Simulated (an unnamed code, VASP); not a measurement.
# MoSe2: VASP beside the unnamed code

Wanted: the spread between two codes on one cell, functional and k mesh. The cell is taken from a series of runs on this material, whose earlier steps may have relaxed, scaled, displaced or heated it; both programs get it as it stands.

Program: the unnamed code. Level of theory: plane waves, with VASP 6.6.1 beside it; PBE. Results are calculated unless marked as measured.

## (1) The starting structure

It takes space group P6_3/mmc (No. 194, hexagonal). Conventional cell: a = 3.320 Å, b = 3.320 Å, c = 14.903 Å, α = 90.00°, β = 90.00°, γ = 120.00°. Nearest to Mo lie 6 Se at 2.54 Å. Nearest to Se lie 3 Mo at 2.54 Å. Farther neighbours and most contacts between anions are not listed.

As a file:

```cif
data_structure
_symmetry_space_group_name_H-M 'P 1'
_symmetry_Int_Tables_number 1
_cell_length_a 3.3200
_cell_length_b 3.3200
_cell_length_c 14.9031
_cell_angle_alpha 90.000
_cell_angle_beta 90.000
_cell_angle_gamma 120.000
_cell_volume 142.26
loop_
_atom_site_label
_atom_site_type_symbol
_atom_site_fract_x
_atom_site_fract_y
_atom_site_fract_z
_atom_site_occupancy
Mo1 Mo 0.33333 0.66667 0.25000 1
Mo2 Mo 0.66667 0.33333 0.75000 1
Se3 Se 0.33333 0.66667 0.63802 1
Se4 Se 0.66667 0.33333 0.13802 1
Se5 Se 0.33333 0.66667 0.86198 1
Se6 Se 0.66667 0.33333 0.36198 1
```

## (2) VASP: zone-centre phonons, PBE

Second derivatives magnify differences that forces hide, and they need a tight electronic threshold.

Lines of VASP's logs that name or quote its potential files are left out.

Contents of INCAR:

```
SYSTEM = MoSe2
PREC = Accurate
ENCUT = 500
EDIFF = 1E-08
NELM = 120
ISMEAR = 0
SIGMA = 0.01
LREAL = .FALSE.
ALGO = Normal
GGA = PE
NBANDS = 32
LASPH = .TRUE.
LORBIT = 11
LWAVE = .FALSE.
LCHARG = .FALSE.
ISIF = 2
IBRION = 8
GGA_COMPAT = .FALSE.
EFERMI = MIDGAP
KPAR = 2
```

Contents of POSCAR:

```
MoSe2
1.0
    3.3200425569      0.0000000000      0.0000000000
   -1.6600212785      2.8752411959      0.0000000000
    0.0000000000      0.0000000000     14.9031288963
Mo Se
2 4
Direct
    0.3333333333      0.6666666667      0.2500000000
    0.6666666667      0.3333333333      0.7500000000
    0.3333333333      0.6666666667      0.6380207575
    0.6666666667      0.3333333333      0.1380207575
    0.3333333333      0.6666666667      0.8619792425
    0.6666666667      0.3333333333      0.3619792425
```

Contents of KPOINTS:

```
Automatic mesh
0
Gamma
9 9 2
0 0 0
```

Potentials, in the order of the species: Mo_sv and Se (PBE family, release 64).

The run is started by

```sh
mpirun -np 2 vasp_std
```

Numbers of over 12 decimals in the logs are rounded to 6 here.

What it wrote:

```text
[banner, memory and clock lines left out]
running    2 mpi-ranks, on    1 nodes
 distrk:  each k-point on    1 cores,    2 groups
 distr:  one band on    1 cores,    1 groups

 POSCAR found type information on POSCAR MoSe
 POSCAR found :  2 types and       6 ions
 LDA part: xc-table for (Slater+PW92), standard interpolation
 POSCAR, INCAR and KPOINTS ok, starting setup
 FFT: planning ... GRIDC
 FFT: planning ... GRID_SOFT
 FFT: planning ... GRID
 WAVECAR not read
 entering main loop
       N       E                     dE             d eps       ncg     rms          rms(c)
DAV:   1     0.426760435304E+03    0.42676E+03   -0.28003E+04  1768   0.143E+03
DAV:   2    -0.183124854373E+02   -0.44507E+03   -0.43448E+03  1928   0.357E+02
DAV:   3    -0.415652268477E+02   -0.23253E+02   -0.23016E+02  1976   0.715E+01
DAV:   4    -0.420518561809E+02   -0.48663E+00   -0.48456E+00  1912   0.100E+01
DAV:   5    -0.420623661373E+02   -0.10510E-01   -0.10505E-01  2024   0.135E+00    0.240E+01
DAV:   6    -0.408153932863E+02    0.12470E+01   -0.15722E+01  1672   0.207E+01    0.740E+00
DAV:   7    -0.403597724541E+02    0.45562E+00   -0.98971E+00  1728   0.146E+01    0.648E+00
DAV:   8    -0.399853231295E+02    0.37445E+00   -0.13744E+00  1904   0.622E+00    0.163E+00
DAV:   9    -0.399865339922E+02   -0.12109E-02   -0.14582E-01  1952   0.184E+00    0.963E-01
DAV:  10    -0.399822211191E+02    0.43129E-02   -0.26403E-02  1976   0.972E-01    0.150E-01
DAV:  11    -0.399826211611E+02   -0.40004E-03   -0.11514E-03  1920   0.181E-01    0.537E-02
DAV:  12    -0.399827111368E+02   -0.89976E-04   -0.36634E-04  1880   0.109E-01    0.198E-02
DAV:  13    -0.399827553246E+02   -0.44188E-04   -0.73197E-05  1760   0.408E-02    0.133E-02
DAV:  14    -0.399827615622E+02   -0.62376E-05   -0.18243E-05  2032   0.217E-02    0.292E-03
DAV:  15    -0.399827616951E+02   -0.13286E-06   -0.72560E-07  1768   0.374E-03    0.356E-03
DAV:  16    -0.399827618002E+02   -0.10510E-06   -0.38928E-07  1600   0.279E-03    0.143E-03
DAV:  17    -0.399827617915E+02    0.87084E-08   -0.60814E-08  1864   0.124E-03
   1 F= -.39982762E+02 E0= -.39982762E+02  d E =0.000000E+00
 Linear response reoptimize wavefunctions to high precision
DAV:   1    -0.399827617906E+02    0.88221E-09   -0.27110E-09  1256   0.295E-04
DAV:   2    -0.399827617906E+02    0.56389E-10   -0.26015E-10  1040   0.903E-05
 Linear response DOF=           4
 Linear response progress:
  Degree of freedom:   1/  4
       N       E                     dE             d eps       ncg     rms          rms(c)
RMM:   1    -0.778834283863E+00   -0.77883E+00    0.39177E+00  5725   0.150E+01
RMM:   2    -0.574289780168E+00    0.20454E+00   -0.29591E-01  7833   0.262E+00    0.146E-01
RMM:   3    -0.574004576341E+00    0.28520E-03   -0.70062E-03 10061   0.381E-01    0.798E-02
RMM:   4    -0.572976478908E+00    0.10281E-02    0.10465E-04 11254   0.113E-01    0.315E-02
RMM:   5    -0.572778789707E+00    0.19769E-03    0.57082E-04 11334   0.356E-02    0.536E-03
RMM:   6    -0.572879666098E+00   -0.10088E-03    0.21777E-04 10984   0.128E-02    0.156E-03
RMM:   7    -0.572918036596E+00   -0.38370E-04    0.73868E-05 11304   0.554E-03    0.944E-04
RMM:   8    -0.572938320712E+00   -0.20284E-04    0.34671E-05 10852   0.294E-03    0.395E-04
RMM:   9    -0.572939710399E+00   -0.13897E-05    0.21610E-05 11246   0.154E-03    0.105E-04
RMM:  10    -0.572943306302E+00   -0.35959E-05    0.44710E-06 11715   0.835E-04    0.741E-05
RMM:  11    -0.572945539663E+00   -0.22334E-05    0.24273E-06 10978   0.519E-04    0.345E-05
RMM:  12    -0.572946778544E+00   -0.12389E-05    0.89041E-07 11464   0.323E-04    0.156E-05
RMM:  13    -0.572947307381E+00   -0.52884E-06    0.11043E-06 11969   0.197E-04    0.553E-06
RMM:  14    -0.572947622222E+00   -0.31484E-06    0.60502E-07 12146   0.124E-04    0.472E-06
[...]
RMM:  19    -0.572948123451E+00   -0.10126E-06   -0.16789E-07 10627   0.322E-05    0.650E-07
RMM:  20    -0.572948105837E+00    0.17614E-07    0.25124E-08  9580   0.267E-05    0.706E-07
RMM:  21    -0.572948107095E+00   -0.12577E-08    0.13066E-07  8076   0.241E-05    0.723E-07
RMM:  22    -0.572948118046E+00   -0.10951E-07    0.13726E-07  9192   0.231E-05    0.212E-07
RMM:  23    -0.572948134101E+00   -0.16055E-07   -0.24576E-09  6903   0.218E-05    0.348E-07
RMM:  24    -0.572948154868E+00   -0.20767E-07   -0.21465E-07  6675   0.212E-05    0.307E-07
RMM:  25    -0.572948122036E+00    0.32832E-07    0.19545E-07  7161   0.209E-05    0.196E-07
RMM:  26    -0.572948149351E+00   -0.27315E-07   -0.84099E-08  6715   0.207E-05    0.907E-08
 first order change of Fermi-energy   0.11310E-02
 force on displaced ion       1 direction 1 : -16.915   0.001   0.000
 Linear response progress:
  Degree of freedom:   2/  4
       N       E                     dE             d eps       ncg     rms          rms(c)
RMM:   1    -0.924557882138E+00   -0.92456E+00    0.43644E+00  1769   0.152E+01
RMM:   2    -0.725695467226E+00    0.19886E+00   -0.31574E-01  2323   0.250E+00    0.146E-01
RMM:   3    -0.724890051612E+00    0.80542E-03   -0.71213E-03  2630   0.383E-01    0.774E-02
RMM:   4    -0.723721578245E+00    0.11685E-02   -0.74752E-04  2879   0.110E-01    0.393E-02
RMM:   5    -0.723501203160E+00    0.22038E-03   -0.62412E-05  3109   0.349E-02    0.223E-02
RMM:   6    -0.723379150311E+00    0.12205E-03   -0.30479E-05  2837   0.161E-02    0.293E-03
RMM:   7    -0.723388585326E+00   -0.94350E-05   -0.24600E-05  2893   0.472E-03    0.164E-03
RMM:   8    -0.723399168139E+00   -0.10583E-04   -0.28600E-06  2962   0.263E-03    0.603E-04
RMM:   9    -0.723397139218E+00    0.20289E-05   -0.17913E-06  2780   0.113E-03    0.142E-04
RMM:  10    -0.723396277536E+00    0.86168E-06   -0.48449E-07  3124   0.486E-04    0.607E-05
RMM:  11    -0.723396104650E+00    0.17289E-06    0.80314E-07  3168   0.261E-04    0.359E-05
RMM:  12    -0.723396583093E+00   -0.47844E-06   -0.13320E-07  2852   0.192E-04    0.126E-05
RMM:  13    -0.723396534273E+00    0.48820E-07    0.25905E-07  3202   0.107E-04    0.100E-05
RMM:  14    -0.723396645144E+00   -0.11087E-06    0.30706E-08  3200   0.774E-05    0.628E-06
RMM:  15    -0.723396717588E+00   -0.72444E-07    0.25197E-07  3267   0.581E-05    0.513E-06
RMM:  16    -0.723396790100E+00   -0.72512E-07    0.78727E-08  3198   0.480E-05    0.236E-06
RMM:  17    -0.723396844157E+00   -0.54056E-07    0.57270E-08  3193   0.414E-05    0.107E-06
RMM:  18    -0.723396825147E+00    0.19010E-07    0.16991E-07  2771   0.355E-05    0.139E-06
RMM:  19    -0.723396851673E+00   -0.26526E-07    0.36889E-08  2796   0.331E-05    0.562E-07
RMM:  20    -0.723396860779E+00   -0.91061E-08    0.82237E-08  2692   0.310E-05    0.318E-07
 first order change of Fermi-energy   0.52262E-05
 force on displaced ion       1 direction 3 :  -0.000  -0.000 -25.985
 Linear response progress:
  Degree of freedom:   3/  4
       N       E                     dE             d eps       ncg     rms          rms(c)
RMM:   1    -0.772979985419E-01   -0.77298E-01   -0.14110E-02 12389   0.973E-01
RMM:   2    -0.706182340588E-01    0.66798E-02   -0.85981E-03  8391   0.293E-01    0.836E-02
RMM:   3    -0.708100047571E-01   -0.19177E-03   -0.93858E-04  9805   0.661E-02    0.516E-02
RMM:   4    -0.710571337406E-01   -0.24713E-03   -0.10979E-04  9206   0.380E-02    0.676E-03
RMM:   5    -0.710287622433E-01    0.28371E-04   -0.16883E-05  9933   0.900E-03    0.390E-03
RMM:   6    -0.710094227837E-01    0.19339E-04   -0.18665E-06  9463   0.414E-03    0.784E-04
RMM:   7    -0.710118130901E-01   -0.23903E-05   -0.45976E-07 10167   0.110E-03    0.335E-04
RMM:   8    -0.710131704601E-01   -0.13574E-05   -0.35411E-07 10041   0.350E-04    0.133E-04
RMM:   9    -0.710139294754E-01   -0.75902E-06    0.18650E-09  9999   0.152E-04    0.436E-05
RMM:  10    -0.710140376010E-01   -0.10813E-06    0.62704E-08 10071   0.620E-05    0.208E-05
RMM:  11    -0.710140525321E-01   -0.14931E-07    0.24022E-08 10226   0.372E-05    0.663E-06
RMM:  12    -0.710140678464E-01   -0.15314E-07   -0.20057E-09 10234   0.239E-05    0.255E-06
RMM:  13    -0.710140828857E-01   -0.15039E-07   -0.34616E-08  9357   0.196E-05    0.105E-06
RMM:  14    -0.710140831468E-01   -0.26107E-09   -0.22211E-08  8718   0.179E-05    0.262E-07
 first order change of Fermi-energy   0.20671E-03
 force on displaced ion       3 direction 1 :  -8.052  -0.000  -0.001
 Linear response progress:
  Degree of freedom:   4/  4
       N       E                     dE             d eps       ncg     rms          rms(c)
RMM:   1    -0.132345502220E+00   -0.13235E+00   -0.86249E-03  3827   0.106E+00
RMM:   2    -0.121769519344E+00    0.10576E-01   -0.89157E-03  2470   0.309E-01    0.226E-01
RMM:   3    -0.121751891591E+00    0.17628E-04   -0.18283E-03  2591   0.105E-01    0.171E-01
RMM:   4    -0.121815818202E+00   -0.63927E-04   -0.21844E-04  2478   0.588E-02    0.471E-02
RMM:   5    -0.121858532316E+00   -0.42714E-04   -0.38189E-05  2332   0.374E-02    0.114E-02
RMM:   6    -0.121864048049E+00   -0.55157E-05   -0.16328E-05  2617   0.123E-02    0.588E-03
RMM:   7    -0.121863131890E+00    0.91616E-06   -0.13162E-05  2831   0.511E-03    0.268E-03
RMM:   8    -0.121864720070E+00   -0.15882E-05   -0.20206E-06  2587   0.181E-03    0.621E-04
RMM:   9    -0.121866344858E+00   -0.16248E-05    0.25779E-06  2694   0.768E-04    0.327E-04
RMM:  10    -0.121867874480E+00   -0.15296E-05   -0.30879E-07  2623   0.413E-04    0.175E-04
RMM:  11    -0.121869614606E+00   -0.17401E-05   -0.12070E-07  2566   0.360E-04    0.976E-05
RMM:  12    -0.121870424369E+00   -0.80976E-06   -0.21902E-07  2636   0.221E-04    0.393E-05
RMM:  13    -0.121870484356E+00   -0.59987E-07   -0.65689E-08  2863   0.695E-05    0.210E-05
RMM:  14    -0.121870488191E+00   -0.38353E-08   -0.54072E-08  2753   0.344E-05    0.894E-06
 first order change of Fermi-energy  -0.16838E+00
 force on displaced ion       3 direction 3 :   0.000  -0.000 -14.573
 Linear response finished
```

Hardware: 2 MPI ranks of Intel Xeon Platinum 8375C at 2.90GHz (Ice Lake), shared host.

(Continued in part 2 of 2.)

[Lines on the potential files, build, host, timing and source positions are cut from VASP's logs without a mark.]

[Logs are printed without paths, hosts, clocks, repeated set-up lines and the standing remarks that a program may print on its own settings, such as how far it seeks lower states.]

[Hosts, paths, dates, database ids (printed as entryN), source tags and the programs' standing remarks are cut or masked in the printed files.]

[VASP runs that did not converge can be left out without a line of their own.]
